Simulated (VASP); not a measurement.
# Cs2NaScCl6 (I4/m) in VASP: single point with PBEsol

Aim: the single point of Cs2NaScCl6 with PBEsol.

Program: VASP 6.6.1. These are calculated values, not measurements. Logs are shortened: lines on timing, memory, paths and dates and some standing lists are left out, and cuts for length are marked.

### 1 The cell of the first run

The structure is tetragonal, space group I4/m (No. 87). The conventional cell has a = 7.369 Å, b = 7.369 Å, c = 10.421 Å, α = 90.00°, β = 90.00°, γ = 90.00°. Within 4.8 Å of Cs (site symmetry -4) lie 12 Cl at 3.65 to 3.72 Å and 4 Na at 4.51 Å and 4 Sc at 4.51 Å. Na (site symmetry 4/m) has 6 Cl at 2.74 Å within 3.6 Å. Sc (site symmetry 4/m) has 6 Cl at 2.47 Å within 3.3 Å. Cl (site symmetry m) has 1 Sc at 2.47 Å and 1 Na at 2.74 Å within 3.3 Å. Cl (site symmetry 4) has 1 Sc at 2.47 Å and 1 Na at 2.74 Å within 3.3 Å.

### 2 Single point, PBEsol (atoms displaced along a vibrational mode)

File INCAR:

```
SYSTEM = Cs2NaScCl6
PREC = Accurate
ENCUT = 520
EDIFF = 1E-7
ISMEAR = 0
SIGMA = 0.05
LREAL = .FALSE.
LASPH = .TRUE.
NELM = 80
ALGO = Normal
ISIF = 2
LWAVE = .FALSE.
LCHARG = .FALSE.
GGA = PS
NBANDS = 50
```

File KPOINTS:

```
regular mesh
0
G
  4 4 4
  0 0 0
```

File POSCAR:

```
Cs2NaScCl6
1.0
    0.0000000000      5.2105219256      5.2105219256
    5.2105219256      0.0000000000      5.2105219256
    5.2105219256      5.2105219256      0.0000000000
Cs Na Sc Cl
2 1 1 6
Direct
    0.7500000000      0.7500000000      0.7500000000
    0.2500000000      0.2500000000      0.2500000000
    0.5000000000      0.5000000000      0.5000000000
    0.0000000000      0.0000000000      0.0000000000
    0.7581021942      0.2323018382      0.2418978058
    0.2323018382      0.2418978058      0.7676981618
    0.2418978058      0.7676981618      0.7581021942
    0.2370998220      0.7629001780      0.2370998220
    0.7629001780      0.2370998220      0.7629001780
    0.7676981618      0.7581021942      0.2323018382
```

Potentials or basis: VASP PAW PBE potentials, release 64 (Cs_sv, Na_pv, Sc_sv, Cl).

On the command line:

```console
cat potpaw_PBE.64/Cs_sv/POTCAR potpaw_PBE.64/Na_pv/POTCAR potpaw_PBE.64/Sc_sv/POTCAR potpaw_PBE.64/Cl/POTCAR > POTCAR
mpirun -np 1 vasp_std > vasp.out
```

OUTCAR:

```text
SYSTEM = Cs2NaScCl6
   PREC = Accurate
   ENCUT = 520
   EDIFF = 1E-7
   ISMEAR = 0
   LREAL = .FALSE.
   LASPH = .TRUE.
   NELM = 80
   ISIF = 2
   GGA = PS

 ion  position               nearest neighbor table
   1  0.750  0.750  0.750-
   2  0.250  0.250  0.250-
   3  0.500  0.500  0.500-
   4  0.000  0.000  0.000-   8 2.47   9 2.47   7 2.47   5 2.47   6 2.47  10 2.47
   5  0.758  0.232  0.242-   4 2.47
   6  0.232  0.242  0.768-   4 2.47
   7  0.242  0.768  0.758-   4 2.47
   8  0.237  0.763  0.237-   4 2.47
   9  0.763  0.237  0.763-   4 2.47
  10  0.768  0.758  0.232-   4 2.47

  LATTYP: Found a face centered cubic cell.
 ALAT       =    10.4210438512

  Lattice vectors:

 A1 = (   0.0000000000,   5.2105219256,   5.2105219256)
 A2 = (   5.2105219256,   0.0000000000,   5.2105219256)
 A3 = (   5.2105219256,   5.2105219256,   0.0000000000)

Analysis of symmetry for initial positions (statically):
=====================================================================
 Subroutine PRICEL returns:
 Original cell was already a primitive cell.

 Routine SETGRP: Setting up the symmetry group for a
 face centered cubic supercell.

 Subroutine GETGRP returns: Found  8 space group operations
 (whereof  8 operations were pure point group operations)
 out of a pool of 48 trial point group operations.

The static configuration has the point symmetry C_4h.

Analysis of symmetry for dynamics (positions and initial velocities):
=====================================================================
 Subroutine PRICEL returns:
 Original cell was already a primitive cell.

 Routine SETGRP: Setting up the symmetry group for a
 face centered cubic supercell.

 Subroutine GETGRP returns: Found  8 space group operations
 (whereof  8 operations were pure point group operations)
 out of a pool of 48 trial point group operations.

The dynamic configuration has the point symmetry C_4h.

 Subroutine INISYM returns: Found  8 space group operations
 (whereof  8 operations are pure point group operations),
 and found     1 'primitive' translations

[... 101 lines left out ...]
   EDIFFG = 0.1E-05   stopping-criterion for IOM
   NSW    =      0    number of steps for IOM
   IBRION =     -1    ionic relax: 0-MD 1-quasi-New 2-CG
   NFREE  =      0    steps in history (QN), initial steepest desc. (CG)
   ISIF   =      2    stress and relaxation
   ISYM   =      2    0-nonsym 1-usesym 2-fastsym
   POTIM  = 0.5000    time-step for ionic-motion
   TEBEG  =    0.0;   TEEND  =   0.0 temperature during run
   PSTRESS=    0.0 pullay stress
   NELECT =      78.0000    total number of electrons
   NUPDOWN=      -1.0000    fix difference up-down
   EMIN   =  10.00;   EMAX   =-10.00  energy-range for DOS
   EFERMI =   0.00;   METHOD = LEGACY
   ISMEAR =     0;   SIGMA  =   0.05  broadening in eV -4-tet -1-fermi 0-gaus
   EFERMI_NEDOS =   21; number of points for ismear=-14 and -15
   IALGO  =     38    algorithm
   IMIX   =      4    mixing-type and parameters
     AMIX     =   0.40;   BMIX     =  1.00
     AMIX_MAG =   1.60;   BMIX_MAG =  1.00
  volume/ion in A,a.u.               =      28.29       190.93
  Fermi-wavevector in a.u.,A,eV,Ry     =   1.065488  2.013480 15.446207  1.135264
  Thomas-Fermi vector in A             =   2.201041
   LORBIT       =      0    0 simple, 1 ext, 2 COOP (PROOUT), +10 PAW based schemes
   GGA     = PS    functional components
   LHFCALC =     F    Hartree Fock is set to
   AEXX    =    0.0000 exact exchange contribution
   IVDW    =     0    specifies the selected vdW correction
   LEPSILON=     F    determine dielectric tensor
   LRPA    =     F    only Hartree local field effects (RPA)
 non-spin polarized calculation
 Gauss-broadening in eV      SIGMA  =   0.05
  energy-cutoff  :      520.00
  volume of cell :      282.93
 maximum number of plane-waves:      7648
 NGX is ok and might be reduce to    56
   NGX = 27   NGY = 27   NGZ = 27

 number of electron      78.0000005 magnetization

 Free energy of the ion-electron system (eV)
  ---------------------------------------------------
  ext. energy  EPLUGINS =         0.00000000
  ---------------------------------------------------
  free energy    TOTEN  =       -42.75336149 eV

  energy without entropy =      -42.75336149  energy(sigma->0) =      -42.75336149

 E-fermi :   0.0698     XC(G=0):  -8.5633

 val. band max:       -0.2445340713   @ k =   0.0000   0.0000   0.0000
 cond. band min:       3.7262863280   @ k =   0.5000   0.5000   0.0000
 fundamental gap:      3.9708203994
 Fermi energy:         0.0697820073

 k-point     1 :       0.0000    0.0000    0.0000
  band No.  band energies     occupation
      1     -48.0883      2.00000
      2     -26.8101      2.00000
      3     -26.8100      2.00000
      4     -26.8100      2.00000
      5     -21.3111      2.00000
      6     -21.3110      2.00000
[... 731 lines left out ...]
     49       7.8514      0.00000
     50       7.8711      0.00000

------------------------ aborting loop because EDIFF is reached ----------------------------------------

  FORCE on cell =-STRESS in cart. coord.  units (eV):
  Direction    XX          YY          ZZ          XY          YZ          ZX
  --------------------------------------------------------------------------------------
  -------------------------------------------------------------------------------------
  Total        0.0499406      0.0782533      0.0499406      0.0000000      0.0000000      0.0000001
  in kB        0.2828072      0.4431386      0.2828072      0.0000000      0.0000000      0.0000003
  external PRESSURE =       0.3362510 kB  Pullay stress =       0.0000000 kB

 VOLUME and BASIS-vectors are now :
 -----------------------------------------------------------------------------
  energy-cutoff  :      520.00
  volume of cell :      282.93
      direct lattice vectors                 reciprocal lattice vectors
     0.000000000  5.210521926  5.210521926    -0.095959677  0.095959677  0.095959677
     5.210521926  0.000000000  5.210521926     0.095959677 -0.095959677  0.095959677
     5.210521926  5.210521926  0.000000000     0.095959677  0.095959677 -0.095959677

 POSITION                                       TOTAL-FORCE (eV/Angst)
 -----------------------------------------------------------------------------------
      7.81578      7.81578      7.81578        -0.000000      0.000000     -0.000000
      2.60526      2.60526      2.60526        -0.000000      0.000000     -0.000000
      5.21052      5.21052      5.21052        -0.000000      0.000000     -0.000000
      0.00000      0.00000      0.00000        -0.000000      0.000000     -0.000000
      2.47083      5.21052      5.16052         0.020249      0.000000      0.007646
      5.26052      5.21052      2.47083        -0.007646      0.000000      0.020249
      7.95022      5.21052      5.26052        -0.020249      0.000000     -0.007646
      5.21052      2.47083      5.21052        -0.000000      0.022258     -0.000000
      5.21052      7.95022      5.21052        -0.000000     -0.022258     -0.000000
      5.16052      5.21052      7.95022         0.007646      0.000000     -0.020249
 -----------------------------------------------------------------------------------
    total drift:                                0.000000     -0.000000      0.000000

  FREE ENERGIE OF THE ION-ELECTRON SYSTEM (eV)
  ---------------------------------------------------
  free  energy   TOTEN  =       -42.7533614866 eV

  energy  without entropy=      -42.7533614866  energy(sigma->0) =      -42.75336149
```

stdout:

```text
POSCAR found type information on POSCAR CsNaScCl
 POSCAR found :  4 types and      10 ions
 scaLAPACK will be used
 -----------------------------------------------------------------------------
|                                                                             |
|                                                                             |
|     You enforced a specific xc type in the INCAR file but a different       |
|     I HOPE YOU KNOW WHAT YOU ARE DOING!                                     |
|                                                                             |
 -----------------------------------------------------------------------------

 LDA part: xc-table for (Slater+PW92), standard interpolation
 POSCAR, INCAR and KPOINTS ok, starting setup
 FFT: planning ... GRIDC
 FFT: planning ... GRID_SOFT
 FFT: planning ... GRID
 WAVECAR not read
 entering main loop
```

It took 3.7 min on 1 thread of Intel Xeon Platinum 8488C (Sapphire Rapids), shared host; peak memory 0.52 GiB.

Results:

```yaml
Free_energy: -42.7534 eV
Pressure: 0.0 GPa
Largest_force: 0.022 eV/Å
Band_gap_on_the_k_mesh: 3.97 eV (least direct gap 3.98 eV)
```

Forces in eV/Å, atoms in the order of the input:
```
Cs   0.000  0.000  0.000
Cs   0.000  0.000  0.000
Na   0.000  0.000  0.000
Sc   0.000  0.000  0.000
Cl   0.020  0.000  0.008
Cl  -0.008  0.000  0.020
Cl  -0.020  0.000 -0.008
Cl   0.000  0.022  0.000
Cl   0.000 -0.022  0.000
Cl   0.008  0.000 -0.020
```

Levels at points of the mesh, in eV from the valence-band top:
```csv
k point,band 36,band 37,band 38,band 39,band 40,band 41,band 42,band 43
"(0.00, 0.00, 0.00)",-0.22,0.00,0.00,0.00,3.98,3.98,3.98,5.61
"(0.50, 0.00, 0.00)",-0.32,-0.31,-0.29,-0.23,4.07,4.13,4.14,5.65
"(0.50, 0.50, 0.00)",-0.60,-0.46,-0.46,-0.02,3.97,4.29,4.29,5.06
"(0.50, 0.00, 0.50)",-0.60,-0.46,-0.46,-0.02,3.97,4.29,4.29,5.06
```

Caveat: the cell differs from its parent crystal (atoms displaced along a vibrational mode); the PAW data sets were made with another functional, which shifts forces and pressure a little; spin-orbit coupling is left out, which moves the levels of the heavy elements.
